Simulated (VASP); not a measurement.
# Hf3Sn4 (a cell with a defect) in VASP: a series of runs

The runs below take Hf3Sn4 (a cell with a defect) through single point, with PBE.

Everything below comes from runs of VASP 6.6.1. Logs are shortened: lines on timing, memory, paths and dates and some standing lists are left out, and cuts for length are marked.

### 1 The structure

The cell holds a defect, 7 atoms: a = 5.676 Å, b = 5.676 Å, c = 5.676 Å, α = 90.00°, β = 90.00°, γ = 90.00°.

### 2 Single point, PBE

The input, INCAR:

```
SYSTEM = Hf3Sn4
ALGO     = Fast           ! electronic algorithm
EDIFF    = 1E-7           ! SCF threshold, eV
ENCUT    = 520            ! plane-wave cutoff, eV
GGA      = PE             ! functional
ISIF     = 2              ! what is computed and relaxed
ISMEAR   = 1              ! smearing method
LASPH    = .TRUE.         ! aspherical terms in the spheres
LCHARG   = .TRUE.         ! write CHGCAR
LELF     = .TRUE.         ! ELF
LREAL    = .FALSE.        ! projectors in reciprocal space
LVHAR    = .TRUE.       
LWAVE    = .FALSE.        ! write WAVECAR
NBANDS   = 52             ! bands
NELM     = 60             ! most SCF steps
PREC     = Accurate       ! precision mode
SIGMA    = 0.15           ! smearing width, eV
```

The input, KPOINTS:

```
k-points
0
G
  3 3 3
  0 0 0
```

The input, POSCAR:

```
Hf3Sn4
1.0
    5.6759130000      0.0000000000      0.0000000000
    0.0000000000      5.6759130000      0.0000000000
    0.0000000000      0.0000000000      5.6759130000
Sn Hf
4 3
Direct
    0.8758775901      0.7479253118      0.7500953591
    0.5562934104      0.3093719019      0.3672360729
    0.4472950872      0.7727778773      0.1132986006
    0.1427835487      0.2581172403      0.7595222125
    0.3813205030      0.7682739323      0.6107443860
    0.6405242646      0.2588792323      0.8634355389
    0.9602759944      0.9875093223      0.2720346489
```

Potentials or basis: VASP PAW PBE potentials, release 64 (Sn_d, Hf_pv).

The run is started by

```bash
$ cat potpaw_PBE.64/Sn_d/POTCAR potpaw_PBE.64/Hf_pv/POTCAR > POTCAR
$ mpirun -np 1 vasp_std > vasp.out
```

OUTCAR:

```text
SYSTEM = Hf3Sn4
   EDIFF = 1E-7
   ENCUT = 520
   GGA = PE
   ISIF = 2
   ISMEAR = 1
   LASPH = .TRUE.
   LREAL = .FALSE.
   NELM = 60
   PREC = Accurate

 ion  position               nearest neighbor table
   1  0.876  0.748  0.750-   5 2.92   5 2.98   7 3.07   6 3.15   4 3.17   3 3.19   6 3.26   4 3.27
                             7 3.29
   2  0.556  0.309  0.367-   6 2.87   6 2.91   7 2.98   3 3.06   5 3.11   4 3.25   3 3.43   5 3.51

   3  0.447  0.773  0.113-   5 2.85   5 2.88   2 3.06   7 3.15   1 3.19   7 3.28   6 3.29   6 3.42
                             2 3.43
   4  0.143  0.258  0.760-   6 2.89   6 2.91   1 3.17   5 3.21   2 3.25   1 3.27   5 3.31   7 3.33
                             7 3.45
   5  0.381  0.768  0.611-   3 2.85   3 2.88   1 2.92   1 2.98   2 3.11   4 3.21   4 3.31   7 3.31
                             6 3.46   2 3.51   6 3.55
   6  0.641  0.259  0.863-   2 2.87   4 2.89   4 2.91   2 2.91   1 3.15   1 3.26   3 3.29   7 3.32
                             3 3.42   5 3.46   5 3.55
   7  0.960  0.988  0.272-   2 2.98   1 3.07   3 3.15   3 3.28   1 3.29   5 3.31   6 3.32   4 3.33
                             4 3.45

  LATTYP: Found a simple cubic cell.
 ALAT       =     5.6759130000

  Lattice vectors:

 A1 = (   5.6759130000,   0.0000000000,   0.0000000000)
 A2 = (   0.0000000000,   5.6759130000,   0.0000000000)
 A3 = (   0.0000000000,   0.0000000000,   5.6759130000)

Analysis of symmetry for initial positions (statically):
=====================================================================
 Subroutine PRICEL returns:
 Original cell was already a primitive cell.

 Routine SETGRP: Setting up the symmetry group for a
 simple cubic supercell.

 Subroutine GETGRP returns: Found  1 space group operations
 (whereof  1 operations were pure point group operations)
 out of a pool of 48 trial point group operations.

The static configuration has the point symmetry C_1 .

Analysis of symmetry for dynamics (positions and initial velocities):
=====================================================================
 Subroutine PRICEL returns:
 Original cell was already a primitive cell.

 Routine SETGRP: Setting up the symmetry group for a
 simple cubic supercell.

 Subroutine GETGRP returns: Found  1 space group operations
 (whereof  1 operations were pure point group operations)
 out of a pool of 48 trial point group operations.

The dynamic configuration has the point symmetry C_1 .

 Subroutine INISYM returns: Found  1 space group operations
 (whereof  1 operations are pure point group operations),
 and found     1 'primitive' translations

----------------------------------------------------------------------------------------

                                     Primitive cell

  volume of cell :     182.8551

  direct lattice vectors                    reciprocal lattice vectors
     5.675913000  0.000000000  0.000000000     0.176183109  0.000000000  0.000000000
     0.000000000  5.675913000  0.000000000     0.000000000  0.176183109  0.000000000
     0.000000000  0.000000000  5.675913000     0.000000000  0.000000000  0.176183109

  length of vectors
     5.675913000  5.675913000  5.675913000     0.176183109  0.176183109  0.176183109

  position of ions in fractional coordinates (direct lattice)
     0.875877590  0.747925312  0.750095359
     0.556293410  0.309371902  0.367236073
     0.447295087  0.772777877  0.113298601
     0.142783549  0.258117240  0.759522213
     0.381320503  0.768273932  0.610744386
     0.640524265  0.258879232  0.863435539
     0.960275994  0.987509322  0.272034649

  ion indices of the primitive-cell ions
   primitive index   ion index
                 1           1
                 2           2
                 3           3
                 4           4
                 5           5
                 6           6
                 7           7

----------------------------------------------------------------------------------------

 KPOINTS: k-points

Automatic generation of k-mesh.
 Grid dimensions read from file:
 generate k-points for:    3    3    3

 Generating k-lattice:

  Cartesian coordinates                     Fractional coordinates (reciprocal lattice)
     0.058727703  0.000000000  0.000000000     0.333333333  0.000000000  0.000000000
     0.000000000  0.058727703  0.000000000     0.000000000  0.333333333  0.000000000
     0.000000000  0.000000000  0.058727703     0.000000000  0.000000000  0.333333333

  Length of vectors
     0.058727703  0.058727703  0.058727703

  Shift w.r.t. Gamma in fractional coordinates (k-lattice)
     0.000000000  0.000000000  0.000000000

 Subroutine IBZKPT returns following result:
 ===========================================

 Found     14 irreducible k-points:

 Following reciprocal coordinates:
            Coordinates               Weight
  0.000000  0.000000  0.000000      1.000000
  0.333333  0.000000  0.000000      2.000000
  0.000000  0.333333  0.000000      2.000000
  0.000000  0.000000  0.333333      2.000000
  0.333333  0.333333  0.000000      2.000000
  0.000000  0.333333  0.333333      2.000000
  0.333333  0.000000  0.333333      2.000000
 -0.333333  0.333333  0.000000      2.000000
 -0.333333  0.000000  0.333333      2.000000
  0.000000 -0.333333  0.333333      2.000000
  0.333333  0.333333  0.333333      2.000000
 -0.333333  0.333333  0.333333      2.000000
 -0.333333 -0.333333  0.333333      2.000000
  0.333333 -0.333333  0.333333      2.000000
   k-points           NKPTS =     14   k-points in BZ     NKDIM =     14   number of bands    NBANDS=     52
   number of dos      NEDOS =    301   number of ions     NIONS =      7
   total plane-waves  NPLWV =  74088
   dimension x,y,z NGX =    42 NGY =   42 NGZ =   42
   dimension x,y,z NGXF=    84 NGYF=   84 NGZF=   84
   ions per type =               4   3
   NGX,Y,Z   is equivalent  to a cutoff of  12.30, 12.30, 12.30 a.u.
   NGXF,Y,Z  is equivalent  to a cutoff of  24.60, 24.60, 24.60 a.u.
 SYSTEM =  Hf3Sn4
   PREC   = accura    normal or accurate (medium, high low for compatibility)
   ISTART =      0    job   : 0-new  1-cont  2-samecut
   ICHARG =      2    charge: 1-file 2-atom 10-const
   ISPIN  =      1    spin polarized calculation?
   LNONCOLLINEAR =      F non collinear calculations
   LSORBIT =      F    spin-orbit coupling
   LASPH  =      T    aspherical Exc in radial PAW
   ENCUT  =  520.0 eV  38.22 Ry    6.18 a.u.  10.55 10.55 10.55*2*pi/ulx,y,z
   NELM   =     60;   NELMIN=  2; NELMDL= -5     # of ELM steps
   EDIFF  = 0.1E-06   stopping-criterion for ELM
   LREAL  =      F    real-space projection
   EDIFFG = 0.1E-05   stopping-criterion for IOM
   NSW    =      0    number of steps for IOM
   IBRION =     -1    ionic relax: 0-MD 1-quasi-New 2-CG
   NFREE  =      0    steps in history (QN), initial steepest desc. (CG)
   ISIF   =      2    stress and relaxation
   ISYM   =      2    0-nonsym 1-usesym 2-fastsym
   POTIM  = 0.5000    time-step for ionic-motion
   TEBEG  =    0.0;   TEEND  =   0.0 temperature during run
   PSTRESS=    0.0 pullay stress
   NELECT =      86.0000    total number of electrons
   NUPDOWN=      -1.0000    fix difference up-down
   EMIN   =  10.00;   EMAX   =-10.00  energy-range for DOS
   EFERMI =   0.00;   METHOD = LEGACY
   ISMEAR =     1;   SIGMA  =   0.15  broadening in eV -4-tet -1-fermi 0-gaus
   EFERMI_NEDOS =   21; number of points for ismear=-14 and -15
   IALGO  =     68    algorithm
   IMIX   =      4    mixing-type and parameters
     AMIX     =   0.40;   BMIX     =  1.00
     AMIX_MAG =   1.60;   BMIX_MAG =  1.00
  volume/ion in A,a.u.               =      26.12       176.28
  Fermi-wavevector in a.u.,A,eV,Ry     =   1.273128  2.405862 22.053054  1.620854
  Thomas-Fermi vector in A             =   2.405968
   LORBIT       =      0    0 simple, 1 ext, 2 COOP (PROOUT), +10 PAW based schemes
   GGA     = PE    functional components
   LHFCALC =     F    Hartree Fock is set to
   AEXX    =    0.0000 exact exchange contribution
   IVDW    =     0    specifies the selected vdW correction
   LEPSILON=     F    determine dielectric tensor
   LRPA    =     F    only Hartree local field effects (RPA)
 non-spin polarized calculation
 RMM-DIIS sequential band-by-band and
 Methfessel and Paxton  Order N= 1 SIGMA  =   0.15
  energy-cutoff  :      520.00
  volume of cell :      182.86
 maximum number of plane-waves:      4945
 NGX is ok and might be reduce to    42
   NGX = 21   NGY = 21   NGZ = 21

 number of electron      86.0000012 magnetization

 Free energy of the ion-electron system (eV)
  ---------------------------------------------------
  ext. energy  EPLUGINS =         0.00000000
  ---------------------------------------------------
  free energy    TOTEN  =       -45.21463479 eV

  energy without entropy =      -45.21245389  energy(sigma->0) =      -45.21390782

 E-fermi :   6.3101     XC(G=0): -10.4314

 val. band max:        6.2585764399   @ k =   0.3333   0.0000   0.3333
 cond. band min:       6.3311271643   @ k =  -0.3333   0.3333   0.3333
 fundamental gap:      0.0725507243
 Fermi energy:         6.3100972537

 k-point     1 :       0.0000    0.0000    0.0000
  band No.  band energies     occupation
      1     -25.4063      2.00000
      2     -25.3246      2.00000
      3     -25.1008      2.00000
      4     -24.6587      2.00000
      5     -24.6501      2.00000
      6     -24.6377      2.00000
[... 44 lines left out ...]
     51       9.0663     -0.00000
     52       9.4217      0.00000

 k-point     2 :       0.3333    0.0000    0.0000
  band No.  band energies     occupation
      1     -25.4064      2.00000
      2     -25.3248      2.00000
      3     -25.1018      2.00000
      4     -24.6601      2.00000
      5     -24.6500      2.00000
      6     -24.6390      2.00000
[... 44 lines left out ...]
     51       8.9701     -0.00000
     52       9.2208     -0.00000

 k-point     3 :       0.0000    0.3333    0.0000
  band No.  band energies     occupation
      1     -25.4064      2.00000
      2     -25.3246      2.00000
      3     -25.1016      2.00000
      4     -24.6567      2.00000
      5     -24.6498      2.00000
      6     -24.6382      2.00000
[... 44 lines left out ...]
     51       9.2255     -0.00000
     52      10.0273      0.00000
[... 496 lines left out ...]
 k-point    13 :      -0.3333   -0.3333    0.3333
  band No.  band energies     occupation
      1     -25.4063      2.00000
      2     -25.3252      2.00000
      3     -25.1025      2.00000
      4     -24.6612      2.00000
      5     -24.6541      2.00000
      6     -24.6403      2.00000
[... 44 lines left out ...]
     51       8.9940     -0.00000
     52       9.3576      0.00000

 k-point    14 :       0.3333   -0.3333    0.3333
  band No.  band energies     occupation
      1     -25.4064      2.00000
      2     -25.3253      2.00000
      3     -25.1013      2.00000
      4     -24.6613      2.00000
      5     -24.6529      2.00000
      6     -24.6407      2.00000
[... 44 lines left out ...]
     51       9.1050     -0.00000
     52       9.4734      0.00000

------------------------ aborting loop because EDIFF is reached ----------------------------------------

  FORCE on cell =-STRESS in cart. coord.  units (eV):
  Direction    XX          YY          ZZ          XY          YZ          ZX
  --------------------------------------------------------------------------------------
  -------------------------------------------------------------------------------------
  Total       -2.4382793     -3.9987178     -1.9975309     -0.3273516     -0.2022456      1.3900865
  in kB      -21.3642099    -35.0367770    -17.5023714     -2.8682557     -1.7720763     12.1799419
  external PRESSURE =     -24.6344528 kB  Pullay stress =       0.0000000 kB

 VOLUME and BASIS-vectors are now :
 -----------------------------------------------------------------------------
  energy-cutoff  :      520.00
  volume of cell :      182.86
      direct lattice vectors                 reciprocal lattice vectors
     5.675913000  0.000000000  0.000000000     0.176183109  0.000000000  0.000000000
     0.000000000  5.675913000  0.000000000     0.000000000  0.176183109  0.000000000
     0.000000000  0.000000000  5.675913000     0.000000000  0.000000000  0.176183109

 POSITION                                       TOTAL-FORCE (eV/Angst)
 -----------------------------------------------------------------------------------
      4.97141      4.24516      4.25748         0.005316      0.019865     -0.005382
      3.15747      1.75597      2.08440         0.017030      0.014405     -0.000334
      2.53881      4.38622      0.64307        -0.017096     -0.011787     -0.006378
      0.81043      1.46505      4.31098        -0.010632     -0.028560     -0.000621
      2.16434      4.36066      3.46653        -0.007696      0.022850      0.013733
      3.63556      1.46938      4.90078         0.012923     -0.010221     -0.001083
      5.45044      5.60502      1.54405         0.000155     -0.006552      0.000065
 -----------------------------------------------------------------------------------
    total drift:                                0.000384      0.000895      0.000376

  FREE ENERGIE OF THE ION-ELECTRON SYSTEM (eV)
  ---------------------------------------------------
  free  energy   TOTEN  =       -45.2146347885 eV

  energy  without entropy=      -45.2124538900  energy(sigma->0) =      -45.21390782
```

Wall time 2.8 min (1 thread of Intel Xeon Platinum 8488C (Sapphire Rapids), shared host); peak memory 0.31 GiB.

Results:

```
Free energy            : -45.2146 eV
Pressure               : -2.5 GPa
Largest force          : 0.030 eV/Å
Band gap on the k mesh : none (metal or under the smearing width)
```

Forces in eV/Å, atoms in the order of the input:
```
Sn   0.005  0.020 -0.005
Sn   0.017  0.014  0.000
Sn  -0.017 -0.012 -0.006
Sn  -0.011 -0.029 -0.001
Hf  -0.008  0.023  0.014
Hf   0.013 -0.010 -0.001
Hf   0.000 -0.007  0.000
```

Caveat: the k mesh is coarse (spacing up to 0.37 Å⁻¹), so the values aren't converged. Spin-orbit coupling is left out, which matters for the levels of Hf.

### 3 Single point, PBE

The input, INCAR:

```
PREC = Accurate
ENCUT = 520
EDIFF = 1E-6
ISMEAR = 1
SIGMA = 0.15
LREAL = False
LASPH = True
NELM = 60
ALGO = Fast
ISIF = 2
LWAVE = False
LCHARG = False
GGA = PE
NBANDS = 52
```

The input, KPOINTS:

```
Automatic mesh
0
Gamma
  3 3 3
```

The input, POSCAR:

```
Hf3Sn4
1.0
    5.6759130000      0.0000000000      0.0000000000
    0.0000000000      5.6759130000      0.0000000000
    0.0000000000      0.0000000000      5.6759130000
Sn Hf
4 3
Direct
    0.8668082122      0.7991028051      0.7776703061
    0.6251288559      0.2760754085      0.3938173471
    0.3751518038      0.6787933501      0.1210138351
    0.1220397494      0.3000164026      0.6935742320
    0.3734236237      0.8007497648      0.6216784859
    0.6113233237      0.2614354730      0.8980160549
    1.1077357951      1.1115943814      0.1828856432
```

Potentials or basis: VASP PAW PBE potentials, release 64 (Sn_d, Hf_pv).

The run is started by

```bash
$ cat potpaw_PBE.64/Sn_d/POTCAR potpaw_PBE.64/Hf_pv/POTCAR > POTCAR
$ mpirun -np 1 vasp_std > vasp.out
```

Wall time 2 min (1 thread of Intel Xeon Platinum 8488C (Sapphire Rapids), shared host); peak memory 0.32 GiB.

It converged, with:

| Property | Result |
| --- | --- |
| Free energy | -45.3697 eV |
| Pressure | -2.3 GPa |
| Largest force | 0.150 eV/Å |
| Band gap on the k mesh | none (metal or under the smearing width) |

Forces on the atoms (eV/Å):
```
Sn  -0.024  0.030  0.025
Sn   0.016 -0.049  0.012
Sn  -0.073 -0.058  0.005
Sn   0.006  0.003 -0.040
Hf  -0.001  0.019  0.032
Hf  -0.033 -0.019  0.036
Hf   0.110  0.074 -0.070
```

Stress tensor (GPa, compression positive):
```
-2.50 -0.22  0.27
-0.22 -4.21  0.67
 0.27  0.67 -0.13
```

Levels at points of the mesh, in eV from the Fermi level:
```
           k point  band 41  band 42  band 43  band 44  band 45  band 46
(0.00, 0.00, 0.00)    -0.85    -0.47    -0.27    -0.22     0.06     0.46
```

Caveat: the k mesh is coarse (spacing up to 0.37 Å⁻¹), so the values aren't converged. Spin-orbit coupling is left out, which matters for the levels of Hf.

### 4 Single point, PBE

The input, INCAR:

```
SYSTEM = Hf3Sn4
ALGO = Fast ; EDIFF = 1E-6
ENCUT = 520 ; GGA = PE
ISIF = 2 ; ISMEAR = 1
LASPH = .TRUE. ; LCHARG = .TRUE.
LELF = .TRUE. ; LREAL = .FALSE.
LVHAR = .TRUE. ; LWAVE = .FALSE.
NBANDS = 52 ; NELM = 100
PREC = Accurate ; SIGMA = 0.15
```

The input, KPOINTS:

```
k-points
0
G
  3 3 3
  0 0 0
```

The input, POSCAR:

```
Hf3Sn4
1.0
    5.6759130000      0.0000000000      0.0000000000
    0.0000000000      5.6759130000      0.0000000000
    0.0000000000      0.0000000000      5.6759130000
Sn Hf
4 3
Direct
    0.8361209906      0.8117242107      0.8606092095
    0.6900144523      0.1384175550      0.3333675129
    0.3631313588      0.6656826840      0.1874600615
    0.1245776671      0.3769213869      0.6221554136
    0.3456013156      0.8813101963      0.6767531497
    0.6201867435      0.3224351747      0.8428427286
    1.1792199775      1.1561894976      0.1177572665
```

The run is started by

```bash
$ cat potpaw_PBE.64/Sn_d/POTCAR potpaw_PBE.64/Hf_pv/POTCAR > POTCAR
$ mpirun -np 1 vasp_std > vasp.out
```

It took 2.2 min on 1 thread of Intel Xeon Platinum 8488C (Sapphire Rapids), shared host; peak memory 0.31 GiB.

Results (log left out):

- Free energy: -45.6271 eV
- Pressure: -3.3 GPa
- Largest force: 0.020 eV/Å
- Band gap on the k mesh: none (metal or under the smearing width)

Forces on the atoms (eV/Å):
```
Sn  -0.007 -0.006  0.003
Sn   0.004 -0.004 -0.004
Sn   0.004  0.004  0.006
Sn   0.001  0.000 -0.001
Hf  -0.005  0.012  0.013
Hf  -0.011 -0.011 -0.005
Hf   0.015  0.005 -0.012
```

Stress tensor (GPa, compression positive):
```
-3.31  0.26 -0.25
 0.26 -3.32  0.26
-0.25  0.26 -3.32
```

Levels at points of the mesh, in eV from the Fermi level:
```tsv
k point	band 40	band 41	band 42	band 43	band 44	band 45	band 46	band 47
(0.00, 0.00, 0.00)	-0.81	-0.81	-0.58	-0.21	0.20	0.20	0.42	1.41
```

Caveat: the k mesh is coarse (spacing up to 0.37 Å⁻¹), so the values aren't converged. The run has no spin-orbit coupling, so splittings on Hf are missing.
